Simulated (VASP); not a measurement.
# YSb (Fm-3m) in VASP: a series of runs

Runs on YSb. Level: PBEsol. Tasks: single point.

All numbers are computed with VASP 6.6.1; they aren't measurements. Logs are shortened: lines on timing, memory, paths and dates and some standing lists are left out, and cuts for length are marked.

### Step 1. The cell of the first run

The structure is cubic, space group Fm-3m (No. 225). The conventional cell has a = 6.085 Å, b = 6.085 Å, c = 6.085 Å, α = 90.00°, β = 90.00°, γ = 90.00°. Y (site symmetry m-3m) has 6 Sb at 3.04 Å within 4.0 Å. Within 4.0 Å of Sb (site symmetry m-3m) lie 6 Y at 3.04 Å.

### Step 2. Single point, PBEsol

The input, INCAR:

```
SYSTEM = YSb
ALGO = Normal
EDIFF = 1E-6
ENCUT = 500
GGA = PS
GGA_COMPAT = .False.
ISIF = 2
ISMEAR = -1
LASPH = .True.
LCHARG = .False.
LREAL = .False.
LWAVE = .False.
NBANDS = 15
NELM = 120
PREC = Accurate
SIGMA = 0.1
```

The input, KPOINTS:

```
k-points
0
Gamma
  8 8 8
  0 0 0
```

The input, POSCAR:

```
YSb
1.0
    0.0000000000      3.0425322369      3.0425322369
    3.0425322369      0.0000000000      3.0425322369
    3.0425322369      3.0425322369      0.0000000000
Y Sb
1 1
Direct
    0.5000000000      0.5000000000      0.5000000000
    0.0000000000      0.0000000000      0.0000000000
```

Potentials or basis: VASP PAW PBE potentials, release 64 (Y_sv, Sb).

Command:

```sh
$ cat potpaw_PBE.64/Y_sv/POTCAR potpaw_PBE.64/Sb/POTCAR > POTCAR
$ mpirun -np 1 vasp_std > vasp.out
```

OUTCAR:

```text
SYSTEM = YSb
   EDIFF = 1E-6
   ENCUT = 500
   GGA = PS
   ISIF = 2
   ISMEAR = -1
   LASPH = .True.
   LREAL = .False.
   NELM = 120
   PREC = Accurate

 ion  position               nearest neighbor table
   1  0.500  0.500  0.500-   2 3.04   2 3.04   2 3.04   2 3.04   2 3.04   2 3.04
   2  0.000  0.000  0.000-   1 3.04   1 3.04   1 3.04   1 3.04   1 3.04   1 3.04

  LATTYP: Found a face centered cubic cell.
 ALAT       =     6.0850644738

  Lattice vectors:

 A1 = (   0.0000000000,   3.0425322369,   3.0425322369)
 A2 = (   3.0425322369,   0.0000000000,   3.0425322369)
 A3 = (   3.0425322369,   3.0425322369,   0.0000000000)

Analysis of symmetry for initial positions (statically):
=====================================================================
 Subroutine PRICEL returns:
 Original cell was already a primitive cell.

 Routine SETGRP: Setting up the symmetry group for a
 face centered cubic supercell.

 Subroutine GETGRP returns: Found 48 space group operations
 (whereof 48 operations were pure point group operations)
 out of a pool of 48 trial point group operations.

The static configuration has the point symmetry O_h .

Analysis of symmetry for dynamics (positions and initial velocities):
=====================================================================
 Subroutine PRICEL returns:
 Original cell was already a primitive cell.

 Routine SETGRP: Setting up the symmetry group for a
 face centered cubic supercell.

 Subroutine GETGRP returns: Found 48 space group operations
 (whereof 48 operations were pure point group operations)
 out of a pool of 48 trial point group operations.

The dynamic configuration has the point symmetry O_h .

 Subroutine INISYM returns: Found 48 space group operations
 (whereof 48 operations are pure point group operations),
 and found     1 'primitive' translations

----------------------------------------------------------------------------------------

                                     Primitive cell

  volume of cell :      56.3295

  direct lattice vectors                    reciprocal lattice vectors
     0.000000000  3.042532237  3.042532237    -0.164336796  0.164336796  0.164336796
     3.042532237  0.000000000  3.042532237     0.164336796 -0.164336796  0.164336796
     3.042532237  3.042532237  0.000000000     0.164336796  0.164336796 -0.164336796

  length of vectors
     4.302790353  4.302790353  4.302790353     0.284639680  0.284639680  0.284639680

[... 89 lines left out ...]
   TEBEG  =    0.0;   TEEND  =   0.0 temperature during run
   PSTRESS=    0.0 pullay stress
   NELECT =      16.0000    total number of electrons
   NUPDOWN=      -1.0000    fix difference up-down
   EMIN   =  10.00;   EMAX   =-10.00  energy-range for DOS
   EFERMI =   0.00;   METHOD = LEGACY
   ISMEAR =    -1;   SIGMA  =   0.10  broadening in eV -4-tet -1-fermi 0-gaus
   EFERMI_NEDOS =   21; number of points for ismear=-14 and -15
   IALGO  =     38    algorithm
   IMIX   =      4    mixing-type and parameters
     AMIX     =   0.40;   BMIX     =  1.00
     AMIX_MAG =   1.60;   BMIX_MAG =  1.00
  volume/ion in A,a.u.               =      28.16       190.06
  Fermi-wavevector in a.u.,A,eV,Ry     =   1.076142  2.033614 15.756661  1.158082
  Thomas-Fermi vector in A             =   2.212018
   LORBIT       =      0    0 simple, 1 ext, 2 COOP (PROOUT), +10 PAW based schemes
   GGA     = PS    functional components
   LHFCALC =     F    Hartree Fock is set to
   AEXX    =    0.0000 exact exchange contribution
   IVDW    =     0    specifies the selected vdW correction
   LEPSILON=     F    determine dielectric tensor
   LRPA    =     F    only Hartree local field effects (RPA)
 non-spin polarized calculation
  energy-cutoff  :      500.00
  volume of cell :       56.33
 maximum number of plane-waves:      1459
   NGX = 15   NGY = 15   NGZ = 15

 number of electron      16.0000000 magnetization

 Free energy of the ion-electron system (eV)
  ---------------------------------------------------
  ext. energy  EPLUGINS =         0.00000000
  ---------------------------------------------------
  free energy    TOTEN  =       -13.77969599 eV

  energy without entropy =      -13.76803176  energy(sigma->0) =      -13.77386387

 E-fermi :   5.3928     XC(G=0): -10.0102

 val. band max:        5.3914053498   @ k =   0.1250   0.1250   0.0000
 cond. band min:       5.4826392839   @ k =   0.2500   0.2500   0.0000
 fundamental gap:      0.0912339341
 Fermi energy:         5.3928380623

 k-point     1 :       0.0000    0.0000    0.0000
  band No.  band energies     occupation
      1     -37.1992      2.00000
      2     -17.2005      2.00000
      3     -17.2005      2.00000
      4     -17.2005      2.00000
      5      -4.6511      2.00000
      6       6.2449      0.00040
      7       6.2449      0.00040
      8       6.2449      0.00040
      9       6.4653      0.00004
     10       6.4653      0.00004
     11       6.4653      0.00004
     12       7.1607      0.00000
     13       7.1607      0.00000
     14       9.7114      0.00000
[... 401 lines left out ...]
      2     -17.3090      2.00000
      3     -17.2397      2.00000
      4     -17.2177      2.00000
      5      -3.0879      2.00000
      6       1.6366      2.00000
      7       3.1950      2.00000
      8       3.6580      2.00000
      9       7.8027      0.00000
     10       7.8624      0.00000
     11       8.7081      0.00000
     12      10.0763      0.00000
     13      10.2567      0.00000
     14      11.2627      0.00000
     15      13.8946      0.00000

 [... further k-points ...]

------------------------ aborting loop because EDIFF is reached ----------------------------------------

  FORCE on cell =-STRESS in cart. coord.  units (eV):
  Direction    XX          YY          ZZ          XY          YZ          ZX
  --------------------------------------------------------------------------------------
  -------------------------------------------------------------------------------------
  Total        0.3997016      0.3997016      0.3997016     -0.0000000      0.0000000      0.0000000
  in kB       11.3687017     11.3687017     11.3687017     -0.0000000      0.0000000      0.0000000
  external PRESSURE =      11.3687017 kB  Pullay stress =       0.0000000 kB

 VOLUME and BASIS-vectors are now :
 -----------------------------------------------------------------------------
  energy-cutoff  :      500.00
  volume of cell :       56.33
      direct lattice vectors                 reciprocal lattice vectors
     0.000000000  3.042532237  3.042532237    -0.164336796  0.164336796  0.164336796
     3.042532237  0.000000000  3.042532237     0.164336796 -0.164336796  0.164336796
     3.042532237  3.042532237  0.000000000     0.164336796  0.164336796 -0.164336796

 POSITION                                       TOTAL-FORCE (eV/Angst)
 -----------------------------------------------------------------------------------
      3.04253      3.04253      3.04253         0.000000      0.000000      0.000000
      0.00000      0.00000      0.00000        -0.000000     -0.000000     -0.000000
 -----------------------------------------------------------------------------------
    total drift:                               -0.000000     -0.000000      0.000000

  FREE ENERGIE OF THE ION-ELECTRON SYSTEM (eV)
  ---------------------------------------------------
  free  energy   TOTEN  =       -13.7796959877 eV

  energy  without entropy=      -13.7680317589  energy(sigma->0) =      -13.77386387
```

OSZICAR:

```text
N       E                     dE             d eps       ncg     rms          rms(c)
DAV:   1     0.504489394567E+02    0.50449E+02   -0.67230E+03   870   0.905E+02
DAV:   2    -0.106854586753E+02   -0.61134E+02   -0.58155E+02  1197   0.203E+02
DAV:   3    -0.144361310953E+02   -0.37507E+01   -0.37079E+01  1426   0.353E+01
DAV:   4    -0.145345352793E+02   -0.98404E-01   -0.98345E-01  1111   0.523E+00
DAV:   5    -0.145372799601E+02   -0.27447E-02   -0.27446E-02  1239   0.682E-01    0.271E+01
DAV:   6    -0.138538954417E+02    0.68338E+00   -0.83440E-01   982   0.531E+00    0.192E+01
DAV:   7    -0.138108858188E+02    0.43010E-01   -0.59518E-01  1204   0.452E+00    0.344E+00
DAV:   8    -0.137813019716E+02    0.29584E-01   -0.16046E-01   912   0.255E+00    0.472E-01
DAV:   9    -0.137796596988E+02    0.16423E-02   -0.10800E-02   933   0.744E-01    0.230E-01
DAV:  10    -0.137796846021E+02   -0.24903E-04   -0.43873E-04  1214   0.157E-01    0.208E-01
DAV:  11    -0.137797005042E+02   -0.15902E-04   -0.76685E-05  1056   0.778E-02    0.974E-02
DAV:  12    -0.137796969427E+02    0.35615E-05   -0.34371E-06  1138   0.158E-02    0.157E-02
DAV:  13    -0.137796959877E+02    0.95497E-06   -0.13539E-06   986   0.653E-03
   1 F= -.13779696E+02 E0= -.13773864E+02  d E =-.116642E-01
```

stdout:

```text
POSCAR found type information on POSCAR Y Sb
 POSCAR found :  2 types and       2 ions
 scaLAPACK will be used
 -----------------------------------------------------------------------------
|                                                                             |
|                                                                             |
|     You enforced a specific xc type in the INCAR file but a different       |
|     I HOPE YOU KNOW WHAT YOU ARE DOING!                                     |
|                                                                             |
 -----------------------------------------------------------------------------

 LDA part: xc-table for (Slater+PW92), standard interpolation
 POSCAR, INCAR and KPOINTS ok, starting setup
 FFT: planning ... GRIDC
 FFT: planning ... GRID_SOFT
 FFT: planning ... GRID
 WAVECAR not read
 entering main loop
```

Run time: 40 s. Hardware: 1 thread of Intel Xeon 8259CL, shared host; peak memory 0.2 GiB.

What came out:

| Item | Value |
| --- | --- |
| Free energy | -13.7797 eV |
| Pressure | 1.1 GPa |
| Band gap on the k mesh | zero (bands 8 and 9 overlap by 1.43 eV) |

Caveat: the PAW data sets were made with another functional, which shifts forces and pressure a little; spin-orbit coupling is left out, which moves the levels of the heavy elements.

### Step 3. Single point, PBEsol

This run uses another cell than the first one, of 28.91 Å³/atom.

The input, INCAR:

```
PREC = Accurate
ENCUT = 500
EDIFF = 1E-6
ISMEAR = -1
SIGMA = 0.1
LREAL = False
LASPH = True
NELM = 120
ALGO = Normal
ISIF = 2
LWAVE = False
LCHARG = False
GGA = PS
NBANDS = 15
GGA_COMPAT = False
```

The input, KPOINTS:

```
Automatic mesh
0
Gamma
  8 8 8
```

The input, POSCAR:

```
YSb
1.0
    0.0000000000      3.0689903669      3.0689903669
    3.0689903669      0.0000000000      3.0689903669
    3.0689903669      3.0689903669      0.0000000000
Y Sb
1 1
Direct
    0.5000000000      0.5000000000      0.5000000000
    0.0000000000      0.0000000000      0.0000000000
```

Potentials or basis: VASP PAW PBE potentials, release 64 (Y_sv, Sb).

Command:

```sh
$ cat potpaw_PBE.64/Y_sv/POTCAR potpaw_PBE.64/Sb/POTCAR > POTCAR
$ mpirun -np 1 vasp_std > vasp.out
```

It took 48 s on 1 thread of Intel Xeon 8259CL, shared host; peak memory 0.2 GiB.

Results (log left out):

```
Free energy            : -13.7822 eV
Pressure               : -0.6 GPa
Band gap on the k mesh : zero (bands 8 and 9 overlap by 1.32 eV)
```

Levels at points of the mesh, in eV from the Fermi level:
| k point | band 4 | band 5 | band 6 | band 7 | band 8 | band 9 | band 10 | band 11 | band 12 | band 13 |
| --- | --- | --- | --- | --- | --- | --- | --- | --- | --- | --- |
| (0.00, 0.00, 0.00) | -22.69 | -9.95 | 0.80 | 0.80 | 0.80 | 1.07 | 1.07 | 1.07 | 1.73 | 1.73 |
| (0.50, 0.00, 0.00) | -22.69 | -8.40 | -4.29 | -1.81 | -1.81 | 2.94 | 2.94 | 3.20 | 3.38 | 6.15 |
| (0.50, 0.50, 0.00) | -22.72 | -8.74 | -2.93 | -0.71 | -0.71 | -0.52 | 2.59 | 2.97 | 3.63 | 3.63 |

Caveat: the PAW data sets were made with another functional, which shifts forces and pressure a little; spin-orbit coupling is left out, which moves the levels of the heavy elements.

### Step 4. Single point, PBEsol

This run uses another cell than the first one, of 29.65 Å³/atom.

The input, INCAR:

```
PREC = Accurate ; ENCUT = 500
EDIFF = 1E-6 ; ISMEAR = -1
SIGMA = 0.1 ; LREAL = F
LASPH = T ; NELM = 120
ALGO = Normal ; ISIF = 2
LWAVE = F ; LCHARG = F
GGA = PS ; NBANDS = 15
GGA_COMPAT = F
```

KPOINTS is that of step 3.

The input, POSCAR:

```
YSb
1.0
    0.0000000000      3.0950000000      3.0950000000
    3.0950000000      0.0000000000      3.0950000000
    3.0950000000      3.0950000000      0.0000000000
Y Sb
1 1
Direct
    0.5000000000      0.5000000000      0.5000000000
    0.0000000000      0.0000000000      0.0000000000
```

Potentials or basis: VASP PAW PBE potentials, release 64 (Y_sv, Sb).

Command:

```sh
$ cat potpaw_PBE.64/Y_sv/POTCAR potpaw_PBE.64/Sb/POTCAR > POTCAR
$ mpirun -np 1 vasp_std > vasp.out
```

OUTCAR:

```text
PREC = Accurate
   ENCUT = 500
   EDIFF = 1E-6
   ISMEAR = -1
   LREAL = F
   LASPH = T
   NELM = 120
   ISIF = 2
   GGA = PS

 ion  position               nearest neighbor table
   1  0.500  0.500  0.500-   2 3.10   2 3.10   2 3.10   2 3.10   2 3.10   2 3.10
   2  0.000  0.000  0.000-   1 3.10   1 3.10   1 3.10   1 3.10   1 3.10   1 3.10

  LATTYP: Found a face centered cubic cell.
 ALAT       =     6.1900000000

  Lattice vectors:

 A1 = (   0.0000000000,   3.0950000000,   3.0950000000)
[... 616 lines left out ...]

------------------------ aborting loop because EDIFF is reached ----------------------------------------

  FORCE on cell =-STRESS in cart. coord.  units (eV):
  Direction    XX          YY          ZZ          XY          YZ          ZX
  --------------------------------------------------------------------------------------
  -------------------------------------------------------------------------------------
  Total       -0.7738430     -0.7738430     -0.7738430      0.0000000     -0.0000000      0.0000000
  in kB      -20.9098769    -20.9098769    -20.9098769      0.0000000     -0.0000000      0.0000000
  external PRESSURE =     -20.9098769 kB  Pullay stress =       0.0000000 kB

 VOLUME and BASIS-vectors are now :
 -----------------------------------------------------------------------------
  energy-cutoff  :      500.00
  volume of cell :       59.29
      direct lattice vectors                 reciprocal lattice vectors
     0.000000000  3.095000000  3.095000000    -0.161550889  0.161550889  0.161550889
     3.095000000  0.000000000  3.095000000     0.161550889 -0.161550889  0.161550889
     3.095000000  3.095000000  0.000000000     0.161550889  0.161550889 -0.161550889

 POSITION                                       TOTAL-FORCE (eV/Angst)
 -----------------------------------------------------------------------------------
      3.09500      3.09500      3.09500        -0.000000      0.000000     -0.000000
      0.00000      0.00000      0.00000         0.000000     -0.000000      0.000000
 -----------------------------------------------------------------------------------
    total drift:                               -0.000000     -0.000000      0.000000

  FREE ENERGIE OF THE ION-ELECTRON SYSTEM (eV)
  ---------------------------------------------------
  free  energy   TOTEN  =       -13.7697925207 eV

  energy  without entropy=      -13.7589089337  energy(sigma->0) =      -13.76435073
```

stdout:

```text
POSCAR found type information on POSCAR Y Sb
 POSCAR found :  2 types and       2 ions
 scaLAPACK will be used
 -----------------------------------------------------------------------------
|                                                                             |
|                                                                             |
|     You enforced a specific xc type in the INCAR file but a different       |
|     I HOPE YOU KNOW WHAT YOU ARE DOING!                                     |
|                                                                             |
 -----------------------------------------------------------------------------

 LDA part: xc-table for (Slater+PW92), standard interpolation
 POSCAR, INCAR and KPOINTS ok, starting setup
 FFT: planning ... GRIDC
 FFT: planning ... GRID_SOFT
 FFT: planning ... GRID
 WAVECAR not read
 entering main loop
```

It took 44 s on 1 thread of Intel Xeon 8259CL, shared host; peak memory 0.2 GiB.

What came out:

| Quantity | Value |
| --- | --- |
| Free energy | -13.7698 eV |
| Pressure | -2.1 GPa |
| Band gap on the k mesh | zero (bands 8 and 9 overlap by 1.22 eV) |

Caveat: the PAW data sets were made with another functional, which shifts forces and pressure a little; spin-orbit coupling is left out, which moves the levels of the heavy elements.

(Continued in part 2 of 2.)

The gap in the log of VASP goes by the Fermi energy; the results here count the filled bands.